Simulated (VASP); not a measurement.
# InAs: the band gap up a ladder of functionals, part 4 of 6

Wanted: bands and gap of InAs from one functional after another. LASPH is on for some levels and off for others; the table marks which. The start is a cell from a database of measured crystal structures.

VASP 6.6.1, plane waves and PAW; the level of theory is named at each step.

Still holding for the runs below: Spin-orbit coupling is off here; with elements this heavy it splits and shifts levels by tenths of an eV or more.

So far, least gap on mesh and path (eV): step 5 (bands, level r2SCAN, k 4×4×4) 0.207; step 6 (bands, level TB-mBJ, k 4×4×4) 0.729.

**7. Bands with LAK, k 4×4×4**

This step: LAK; plane waves and PAW (In_d, As) (VASP 6.6.1).

LAK is a meta-GGA built to open gaps without exact exchange.

INCAR

```
SYSTEM = InAs
PREC = Accurate
ENCUT = 400
EDIFF = 1E-06
NELM = 100
ISMEAR = 0
SIGMA = 0.02
LREAL = .FALSE.
ALGO = Normal
METAGGA = LAK
LASPH = .TRUE.
NBANDS = 21
LORBIT = 11
LWAVE = .FALSE.
LCHARG = .FALSE.
KPAR = 4
```

POSCAR

```
InAs
1.0
    0.0000000000      3.0290000000      3.0290000000
    3.0290000000      0.0000000000      3.0290000000
    3.0290000000      3.0290000000      0.0000000000
In As
1 1
Direct
    0.0000000000      0.0000000000      0.0000000000
    0.2500000000      0.2500000000      0.2500000000
```

KPOINTS

```
Automatic mesh
0
Gamma
4 4 4
0 0 0
```

KPOINTS_OPT

```
Line mode
16
Line-mode
Reciprocal
  0.00000000   0.00000000   0.00000000 GAMMA
  0.50000000   0.00000000   0.50000000 X

  0.50000000   0.00000000   0.50000000 X
  0.50000000   0.25000000   0.75000000 W

  0.50000000   0.25000000   0.75000000 W
  0.37500000   0.37500000   0.75000000 K

  0.37500000   0.37500000   0.75000000 K
  0.00000000   0.00000000   0.00000000 GAMMA

  0.00000000   0.00000000   0.00000000 GAMMA
  0.50000000   0.50000000   0.50000000 L

  0.50000000   0.50000000   0.50000000 L
  0.62500000   0.25000000   0.62500000 U

  0.62500000   0.25000000   0.62500000 U
  0.50000000   0.25000000   0.75000000 W

  0.50000000   0.25000000   0.75000000 W
  0.50000000   0.50000000   0.50000000 L

  0.50000000   0.50000000   0.50000000 L
  0.37500000   0.37500000   0.75000000 K

  0.62500000   0.25000000   0.62500000 U
  0.50000000   0.00000000   0.50000000 X
```

PAW data sets: In_d and As (PBE family, release 64).

Command:

```console
$ mpirun -np 4 vasp_std
```

What it wrote:

```text
[... set-up lines as in an earlier step ...]
 entering main loop
       N       E                     dE             d eps       ncg     rms          rms(c)
DAV:   1     0.158930429697E+03    0.15893E+03   -0.65810E+03   341   0.784E+02
DAV:   2     0.447243911851E+02   -0.11421E+03   -0.10723E+03   366   0.233E+02
DAV:   3     0.353395119639E+02   -0.93849E+01   -0.92796E+01   391   0.654E+01
DAV:   4     0.350812594569E+02   -0.25825E+00   -0.25787E+00   401   0.108E+01
[...]
DAV:  18     0.412556581298E+02   -0.11608E-05   -0.11712E-08   193   0.821E-04    0.605E-04
DAV:  19     0.412556569842E+02   -0.11456E-05   -0.40474E-09   198   0.469E-04    0.466E-04
DAV:  20     0.412556570819E+02    0.97710E-07   -0.15921E-09   188   0.273E-04
   1 F= 0.41255657E+02 E0= 0.41255657E+02  d E =-.366404E-32
 Start KPOINTS_OPT (optional k-point list driver)
k-point batch [1-8\160]
       N       E                     dE             ncg
DAV:   1     0.335482897685E+03   -0.54159E+03      341
DAV:   2    -0.693033977089E+03   -0.10285E+04      376
DAV:   3    -0.777133512452E+03   -0.84100E+02      371
DAV:   4    -0.779529527123E+03   -0.23960E+01      422
DAV:   5    -0.779671962526E+03   -0.14244E+00      531
DAV:   6    -0.779675431392E+03   -0.34689E-02      459
DAV:   7    -0.779675520467E+03   -0.89076E-04      558
DAV:   8    -0.779675521209E+03   -0.74139E-06      342
[...]
k-point batch [153-160\160]
       N       E                     dE             ncg
DAV:   1     0.166559690902E+03   -0.43660E+04      341
DAV:   2    -0.797088587183E+03   -0.96365E+03      367
DAV:   3    -0.875329903389E+03   -0.78241E+02      444
DAV:   4    -0.877209367346E+03   -0.18795E+01      419
DAV:   5    -0.877305038531E+03   -0.95671E-01      503
DAV:   6    -0.877306922871E+03   -0.18843E-02      448
DAV:   7    -0.877306994823E+03   -0.71952E-04      528
DAV:   8    -0.877306995438E+03   -0.61506E-06      352
```

Wall time 2.2 min (4 MPI ranks of AMD EPYC 7R43, shared host); peak memory 0.5 GiB; 8.7 min of CPU time.

OUTCAR, selected parts (step 7):

```text
  Total        1.6973637      1.6973637      1.6973637      0.0000000      0.0000000      0.0000000
  in kB       48.9280231     48.9280231     48.9280231      0.0000000      0.0000000      0.0000000
  external PRESSURE =      48.9280231 kB  Pullay stress =       0.0000000 kB

 POSITION                                       TOTAL-FORCE (eV/Angst)
 -----------------------------------------------------------------------------------
      0.00000      0.00000      0.00000         0.000000      0.000000      0.000000
      1.51450      1.51450      1.51450        -0.000000     -0.000000     -0.000000
 -----------------------------------------------------------------------------------
    total drift:                               -0.000045     -0.000045     -0.000046

  FREE ENERGIE OF THE ION-ELECTRON SYSTEM (eV)
  ---------------------------------------------------
  free  energy   TOTEN  =        41.2556570819 eV

  energy  without entropy=       41.2556570819  energy(sigma->0) =       41.25565708

[... 2 parts as in an earlier step ...]

[... 1 further part left out ...]
[key lines of the parts left out:]
E-fermi :   4.6630
```

At this level the cell is under a pressure of 4.9 GPa, so at these settings it is away from equilibrium.

The electronic bands at the labelled points (eV, zero at the valence-band top; v1 is the highest filled band, c1 the lowest empty one):

| point | v3 | v2 | v1 | c1 | c2 | c3 | c4 |
| --- | --- | --- | --- | --- | --- | --- | --- |
| Γ | 0.00 | 0.00 | 0.00 | 0.69 | 4.44 | 4.44 | 4.44 |
| 0.47 of the way | -3.29 | -1.31 | -1.31 | 2.89 | 3.38 | 6.64 | 6.64 |
| X | -5.80 | -2.34 | -2.34 | 2.04 | 2.59 | 10.04 | 10.23 |
| 0.47 of the way | -5.74 | -2.63 | -2.59 | 2.86 | 3.36 | 8.27 | 8.50 |
| W | -5.65 | -2.95 | -2.85 | 4.72 | 4.88 | 5.73 | 6.56 |
| 0.47 of the way | -5.65 | -3.16 | -2.40 | 3.54 | 4.89 | 6.64 | 7.26 |
| K | -5.66 | -3.26 | -1.96 | 2.64 | 4.85 | 8.04 | 8.09 |
| 0.47 of the way | -4.17 | -2.17 | -0.67 | 3.13 | 5.17 | 5.49 | 5.64 |
| Γ | 0.00 | 0.00 | 0.00 | 0.69 | 4.44 | 4.44 | 4.44 |
| 0.47 of the way | -3.32 | -0.52 | -0.52 | 1.96 | 5.13 | 5.13 | 5.57 |
| L | -5.74 | -1.00 | -1.00 | 1.65 | 5.20 | 5.20 | 7.48 |
| 0.47 of the way | -5.62 | -2.38 | -1.36 | 2.87 | 4.86 | 6.11 | 7.56 |
| U | -5.66 | -3.26 | -1.96 | 2.64 | 4.85 | 8.04 | 8.09 |
| 0.47 of the way | -5.65 | -3.18 | -2.32 | 3.35 | 4.88 | 6.83 | 7.40 |
| W | -5.65 | -2.95 | -2.85 | 4.72 | 4.88 | 5.73 | 6.56 |
| 0.47 of the way | -5.57 | -2.79 | -1.72 | 3.56 | 4.55 | 6.44 | 7.82 |
| L | -5.74 | -1.00 | -1.00 | 1.65 | 5.20 | 5.20 | 7.48 |
| 0.47 of the way | -5.62 | -2.38 | -1.36 | 2.87 | 4.86 | 6.11 | 7.56 |
| K | -5.66 | -3.26 | -1.96 | 2.64 | 4.85 | 8.04 | 8.09 |
| jump to U | -5.66 | -3.26 | -1.96 | 2.64 | 4.85 | 8.04 | 8.09 |
| 0.47 of the way | -5.76 | -2.78 | -2.23 | 2.34 | 3.30 | 8.98 | 9.28 |
| X | -5.80 | -2.34 | -2.34 | 2.04 | 2.59 | 10.04 | 10.23 |

Of the projections kept (In, As), the largest for each band there; the rest of the weight can lie on other orbitals:

| point | v3 | v2 | v1 | c1 | c2 | c3 | c4 |
| --- | --- | --- | --- | --- | --- | --- | --- |
| Γ | As 0.75 | As 0.75 | As 0.75 | In 0.55 | In 0.83 | In 0.83 | In 0.83 |
| X | In 0.74 | As 0.60 | As 0.60 | In 0.70 | In 0.66 | As 0.82 | In 0.56 |
| W | In 0.75 | As 0.60 | As 0.55 | As 0.68 | As 0.54 | In 0.73 | In 0.71 |
| K | In 0.73 | As 0.57 | As 0.61 | In 0.67 | As 0.54 | In 0.54 | In 0.55 |
| Γ | As 0.75 | As 0.75 | As 0.75 | In 0.55 | In 0.83 | In 0.83 | In 0.83 |
| L | In 0.65 | As 0.66 | As 0.66 | In 0.66 | In 0.72 | In 0.72 | As 0.66 |

The electronic bands as a text plot (rows in eV, shown from -5.8 to 6.7 only):

```
    6.4 |             ++   +                      + ++     +
    5.9 |   +        ++   +++ +       +     +    +++  +   +
    5.4 |  +             +  ++ +     +++++++ ++        +++  +
    4.9 | +          ++++     +++   ++     ++  ++++++ ++ +++ +
    4.3 |+           ++        +++++             + + +        +
    3.8 | ++        +                               +
    3.3 |   +++    +   +   +++                  +    +         +
    2.8 |    + +++++    +++   +             ++++      +    +++  +
    2.3 |  +  +++++            +           +           + ++   +++
    1.7 | +                     +   +++++++             +
    1.2 |+                       + +
    0.7 |                         +
    0.2 |*                       ***
   -0.3 |***                  ****  **
   -0.9 |   *               ** *   *  *****            ***
   -1.4 | *  *            **  * *          ***       *** ***
   -1.9 |  *  **        **          *         **    * *   * ***
   -2.4 |       ****   *     *              *   ** * *     *   **
   -2.9 |   *       ****   **  *     *       *   ****       * **
   -3.5 |               ***   *               ***            *
   -4.0 |    **              *        *
   -4.5 |                              *
   -5.0 |      *           **
   -5.5 |       ***********             *************************
         Γ       X    W  K        Γ      L     U  W     L   K|U X
```

The gap is 0.69 eV, direct at Γ. LDA gave none; this run took 6.0 times the core time.

**8. Starting orbitals for the hybrid with PBE, k 4×4×4**

This step: PBE; plane waves and PAW (In_d, As) (VASP 6.6.1).

A hybrid converges badly from random orbitals, so a cheap semilocal run writes a WAVECAR on the same mesh first.

INCAR

```
SYSTEM = InAs
PREC = Accurate
ENCUT = 400
EDIFF = 1E-05
NELM = 100
ISMEAR = 0
SIGMA = 0.02
LREAL = .FALSE.
ALGO = Normal
GGA = PE
NBANDS = 15
LORBIT = 11
LWAVE = .TRUE.
LCHARG = .FALSE.
KPAR = 4
```

POSCAR is that of step 7.

KPOINTS is that of step 7.

Command:

```console
$ mpirun -np 4 vasp_std
```

What it wrote:

```text
[... set-up lines as in an earlier step ...]
 entering main loop
       N       E                     dE             d eps       ncg     rms          rms(c)
DAV:   1     0.108207419794E+03    0.10821E+03   -0.72062E+03   240   0.104E+03
DAV:   2    -0.653005897132E+00   -0.10886E+03   -0.10390E+03   261   0.285E+02
DAV:   3    -0.767384233610E+01   -0.70208E+01   -0.70006E+01   310   0.742E+01
DAV:   4    -0.783436539136E+01   -0.16052E+00   -0.16049E+00   276   0.131E+01
DAV:   5    -0.784198102847E+01   -0.76156E-02   -0.76154E-02   355   0.250E+00    0.450E+00
DAV:   6    -0.756432258108E+01    0.27766E+00   -0.47880E-01   376   0.112E+01    0.254E+00
DAV:   7    -0.753883776641E+01    0.25485E-01   -0.12749E-01   342   0.311E+00    0.785E-01
DAV:   8    -0.754048506228E+01   -0.16473E-02   -0.13267E-02   289   0.130E+00    0.190E-01
DAV:   9    -0.754123855363E+01   -0.75349E-03   -0.10167E-03   289   0.244E-01    0.116E-01
DAV:  10    -0.754143019530E+01   -0.19164E-03   -0.21394E-04   289   0.214E-01    0.531E-02
DAV:  11    -0.754148352300E+01   -0.53328E-04   -0.12827E-04   254   0.124E-01    0.295E-02
DAV:  12    -0.754148437394E+01   -0.85094E-06   -0.40591E-06   232   0.239E-02
   1 F= -.75414844E+01 E0= -.75412433E+01  d E =-.482070E-03
 writing wavefunctions
```

Elapsed: 4.6 s, on 4 MPI ranks; peak memory 0.46 GiB; 16 s of CPU time.

From OUTCAR (step 8):

```text
   k-points           NKPTS =      8   k-points in BZ     NKDIM =      8   number of bands    NBANDS=     15

   NELECT =      18.0000    total number of electrons

 E-fermi :   4.4995

 k-point     1 :       0.0000    0.0000    0.0000
  band No.  band energies     occupation
    ...
      6      -7.3332      2.00000
      7       4.2569      2.00000
      8       4.4934      1.33334
      9       4.4934      1.33334
     10       4.4934      1.33332
     11       8.3687      0.00000
     12       8.3687      0.00000
     13       8.3687      0.00000
     14      11.9731      0.00000
     15      14.1359      0.00000

  Total        1.4446358      1.4446358      1.4446358      0.0000000      0.0000000      0.0000000
  in kB       41.6429160     41.6429160     41.6429160      0.0000000      0.0000000      0.0000000
  external PRESSURE =      41.6429160 kB  Pullay stress =       0.0000000 kB

 POSITION                                       TOTAL-FORCE (eV/Angst)
 -----------------------------------------------------------------------------------
      0.00000      0.00000      0.00000         0.000000      0.000000      0.000000
      1.51450      1.51450      1.51450        -0.000000     -0.000000     -0.000000
 -----------------------------------------------------------------------------------
    total drift:                               -0.000000     -0.000000      0.000000

  FREE ENERGIE OF THE ION-ELECTRON SYSTEM (eV)
  ---------------------------------------------------
  free  energy   TOTEN  =        -7.5414843739 eV

  energy  without entropy=       -7.5410023042  energy(sigma->0) =       -7.54124334

[... 7 parts as in an earlier step ...]

[... 9 further parts left out ...]
```

Numbers from this step:

```yaml
scf_cycles: 12
bands: 15
free_energy_toten: -7.541 eV
fermi_energy: 4.500 eV
pressure: 4.164 GPa
metallic: yes
```

The run ends at a pressure of 4.16 GPa.

**9. Bands with HSE06, k 4×4×4**

This step: HSE06; plane waves and PAW (In_d, As) (VASP 6.6.1).

HSE06 mixes in a quarter of exact exchange at short range, at far higher cost; in semiconductors this cures much of the gap error, while metals seldom gain.

INCAR

```
SYSTEM = InAs
PREC = Accurate
ENCUT = 400
EDIFF = 1E-06
NELM = 100
ISMEAR = 0
SIGMA = 0.02
LREAL = .FALSE.
ALGO = Normal
LHFCALC = .TRUE.
AEXX = 0.25
GGA = PE
HFSCREEN = 0.2
LASPH = .TRUE.
NBANDS = 15
PRECFOCK = Fast
LORBIT = 11
LWAVE = .FALSE.
LCHARG = .FALSE.
KPAR = 4
```

POSCAR is that of step 8.

KPOINTS is that of step 8.

Edit KPOINTS_OPT of step 7 so:

```diff
@@ -1,3 +1,3 @@
 Line mode
-16
+6
 Line-mode
```

The WAVECAR or CHGCAR of an earlier step is read.

Command:

```console
$ mpirun -np 4 vasp_std
```

What it wrote:

```text
[banner, memory and clock lines left out]
running    4 mpi-ranks, on    1 nodes
[...]
LDA part: xc-table for (Slater+PW92), standard interpolation
 found WAVECAR, reading the header
 POSCAR, INCAR and KPOINTS ok, starting setup
[...]
reading WAVECAR
 the WAVECAR file was read successfully
 initial charge from wavefunction
 entering main loop
       N       E                     dE             d eps       ncg     rms          rms(c)
DAV:   1    -0.912310400618E+01   -0.91231E+01   -0.56408E-01   275   0.871E+00    0.362E+00
DAV:   2    -0.913466140441E+01   -0.11557E-01   -0.39853E-02   300   0.144E+00    0.379E+00
DAV:   3    -0.913361758147E+01    0.10438E-02   -0.14684E-03   313   0.479E-01    0.253E+00
DAV:   4    -0.913318729588E+01    0.43029E-03   -0.27027E-04   321   0.194E-01    0.159E+00
DAV:   5    -0.913306328617E+01    0.12401E-03   -0.81175E-05   283   0.948E-02    0.971E-01
DAV:   6    -0.913302529630E+01    0.37990E-04   -0.19492E-05   296   0.487E-02    0.590E-01
[...]
DAV:   9    -0.913300940456E+01    0.62850E-06   -0.67695E-07   211   0.726E-03
   1 F= -.91330094E+01 E0= -.91330094E+01  d E =-.380384E-37
 Start KPOINTS_OPT (optional k-point list driver)
k-point batch [1-8\60]
       N       E                     dE             ncg
DAV:   1     0.657571900008E+02   -0.25987E+04      247
DAV:   2    -0.940581128920E+03   -0.10063E+04      247
DAV:   3    -0.100998455558E+04   -0.69403E+02      331
DAV:   4    -0.101215079663E+04   -0.21662E+01      296
DAV:   5    -0.101223960625E+04   -0.88810E-01      371
DAV:   6    -0.101224340904E+04   -0.38028E-02      369
DAV:   7    -0.101224347546E+04   -0.66419E-04      385
DAV:   8    -0.101224347666E+04   -0.11962E-05      298
DAV:   9    -0.101224347670E+04   -0.45440E-07      281
[...]
k-point batch [57-60\60]
       N       E                     dE             ncg
DAV:   1     0.202088246400E+04   -0.21403E+04      120
DAV:   2     0.153199945162E+04   -0.48888E+03      127
DAV:   3     0.149635168781E+04   -0.35648E+02      169
DAV:   4     0.149533763648E+04   -0.10141E+01      163
DAV:   5     0.149530555252E+04   -0.32084E-01      192
DAV:   6     0.149530425614E+04   -0.12964E-02      185
DAV:   7     0.149530423500E+04   -0.21143E-04      192
DAV:   8     0.149530423477E+04   -0.22504E-06      137
```

Wall time 6.1 min (4 MPI ranks); peak memory 0.91 GiB.

OUTCAR, selected parts (step 9):

```text
 POSITION                                       TOTAL-FORCE (eV/Angst)
 -----------------------------------------------------------------------------------
      0.00000      0.00000      0.00000         0.000000      0.000000      0.000000
      1.51450      1.51450      1.51450        -0.000000     -0.000000     -0.000000
 -----------------------------------------------------------------------------------
    total drift:                                0.000026      0.000019      0.000013

  FREE ENERGIE OF THE ION-ELECTRON SYSTEM (eV)
  ---------------------------------------------------
  free  energy   TOTEN  =        -9.1330094046 eV

  energy  without entropy=       -9.1330094046  energy(sigma->0) =       -9.13300940

[... 1 part as in an earlier step ...]

[... 2 further parts left out ...]
[key lines of the parts left out:]
E-fermi :   4.2270
```

The k-mesh is coarse for exact exchange; levels may shift by about 0.1 eV on a finer one.

The electronic bands at the labelled points (eV, zero at the valence-band top; v1 is the highest filled band, c1 the lowest empty one):

| point | v3 | v2 | v1 | c1 | c2 | c3 | c4 |
| --- | --- | --- | --- | --- | --- | --- | --- |
| Γ | 0.00 | 0.00 | 0.00 | 0.57 | 4.69 | 4.69 | 4.69 |
| 0.40 of the way | -3.09 | -1.14 | -1.14 | 3.30 | 3.35 | 6.46 | 6.46 |
| X | -6.29 | -2.50 | -2.50 | 2.16 | 2.76 | 10.31 | 10.48 |
| 0.40 of the way | -6.24 | -2.75 | -2.72 | 2.80 | 3.36 | 8.93 | 9.12 |
| W | -6.12 | -3.17 | -3.06 | 5.01 | 5.15 | 5.90 | 6.87 |
| 0.40 of the way | -6.12 | -3.36 | -2.67 | 3.94 | 5.17 | 6.69 | 7.43 |
| K | -6.13 | -3.51 | -2.10 | 2.79 | 5.11 | 8.32 | 8.43 |
| 0.40 of the way | -4.96 | -2.69 | -0.91 | 3.36 | 5.75 | 5.86 | 6.06 |
| Γ | 0.00 | 0.00 | 0.00 | 0.57 | 4.69 | 4.69 | 4.69 |
| 0.40 of the way | -3.09 | -0.44 | -0.44 | 2.01 | 5.29 | 5.29 | 5.43 |
| L | -6.22 | -1.06 | -1.06 | 1.68 | 5.47 | 5.47 | 7.73 |
| 0.40 of the way | -6.12 | -2.30 | -1.36 | 2.84 | 5.06 | 6.18 | 7.98 |
| U | -6.13 | -3.51 | -2.10 | 2.79 | 5.11 | 8.32 | 8.43 |
| 0.40 of the way | -6.13 | -3.44 | -2.40 | 3.35 | 5.14 | 7.28 | 7.85 |
| W | -6.12 | -3.17 | -3.06 | 5.01 | 5.15 | 5.90 | 6.87 |
| 0.60 of the way | -6.09 | -2.51 | -1.52 | 3.17 | 4.86 | 6.44 | 7.99 |
| L | -6.22 | -1.06 | -1.06 | 1.68 | 5.47 | 5.47 | 7.73 |
| 0.40 of the way | -6.12 | -2.30 | -1.36 | 2.84 | 5.06 | 6.18 | 7.98 |
| K | -6.13 | -3.51 | -2.10 | 2.79 | 5.11 | 8.32 | 8.43 |
| jump to U | -6.13 | -3.51 | -2.10 | 2.79 | 5.11 | 8.32 | 8.43 |
| 0.40 of the way | -6.23 | -3.07 | -2.35 | 2.52 | 3.70 | 9.11 | 9.43 |
| X | -6.29 | -2.50 | -2.50 | 2.16 | 2.76 | 10.31 | 10.48 |

Of the projections kept (In, As), the largest for each band there; the rest of the weight can lie on other orbitals:

| point | v3 | v2 | v1 | c1 | c2 | c3 | c4 |
| --- | --- | --- | --- | --- | --- | --- | --- |
| Γ | As 0.76 | As 0.76 | As 0.76 | In 0.54 | In 0.82 | In 0.82 | In 0.82 |
| X | In 0.74 | As 0.62 | As 0.62 | In 0.68 | In 0.66 | As 0.82 | In 0.53 |
| W | In 0.75 | As 0.62 | As 0.57 | As 0.70 | As 0.54 | In 0.71 | In 0.71 |
| K | In 0.74 | As 0.59 | As 0.63 | In 0.66 | As 0.55 | In 0.57 | In 0.53 |
| Γ | As 0.76 | As 0.76 | As 0.76 | In 0.54 | In 0.82 | In 0.82 | In 0.82 |
| L | In 0.65 | As 0.68 | As 0.68 | In 0.65 | In 0.71 | In 0.71 | As 0.68 |

The electronic bands as a text plot (rows in eV, shown from -6.3 to 4.7 only):

```
    4.5 |+           ++         +++              + +          +
    4.0 | ++        +  +                            +
    3.5 |   +++    ++       ++                  +
    3.1 |   +  ++ +     + ++                 ++      ++    ++  +
    2.6 |    ++  + +     +    ++            +  +          +  ++ +
    2.2 | ++   ++++                  +     +           + +     ++
    1.7 |                       +  ++ +++++             +
    1.3 |
    0.8 |
    0.3 |+                       ++
   -0.1 |*                      *****
   -0.6 | **                  ***    ***
   -1.0 |   *               **          ****           ***
   -1.5 | **              **  ***  **      ***       *** ***
   -1.9 |    **          *                    **    *       **
   -2.4 |      ****     *                   *   *  * **   *   ***
   -2.9 |   *      *****    **       *       *   **        *   *
   -3.3 |            *******  **              *******       ***
   -3.8 |
   -4.2 |
   -4.7 |    **                       **
   -5.1 |                   **
   -5.6 |      **         **            *
   -6.1 |        *********               ************************
         Γ       X    W  K        Γ      L     U  W     L   K|U X
```

The gap is 0.57 eV, direct at Γ. LDA gave none; this run took 17 times the core time, on fewer points of the path.

[end of part 4 of 6]

[Lines on the potential files, build, host, timing and source positions are cut from VASP's logs without a mark.]

[Logs are printed without paths, hosts, clocks, repeated set-up lines and the standing remarks that a program may print on its own settings, such as how far it seeks lower states.]

[Hosts, paths, dates, database ids (printed as entryN), source tags and the programs' standing remarks are cut or masked in the printed files.]

[A measured line is paired with the nearest computed mode of its activity, which favours agreement.]

[In band tables of VASP the shares of atoms and orbitals are scaled to a sum of 1 inside the atoms' spheres.]
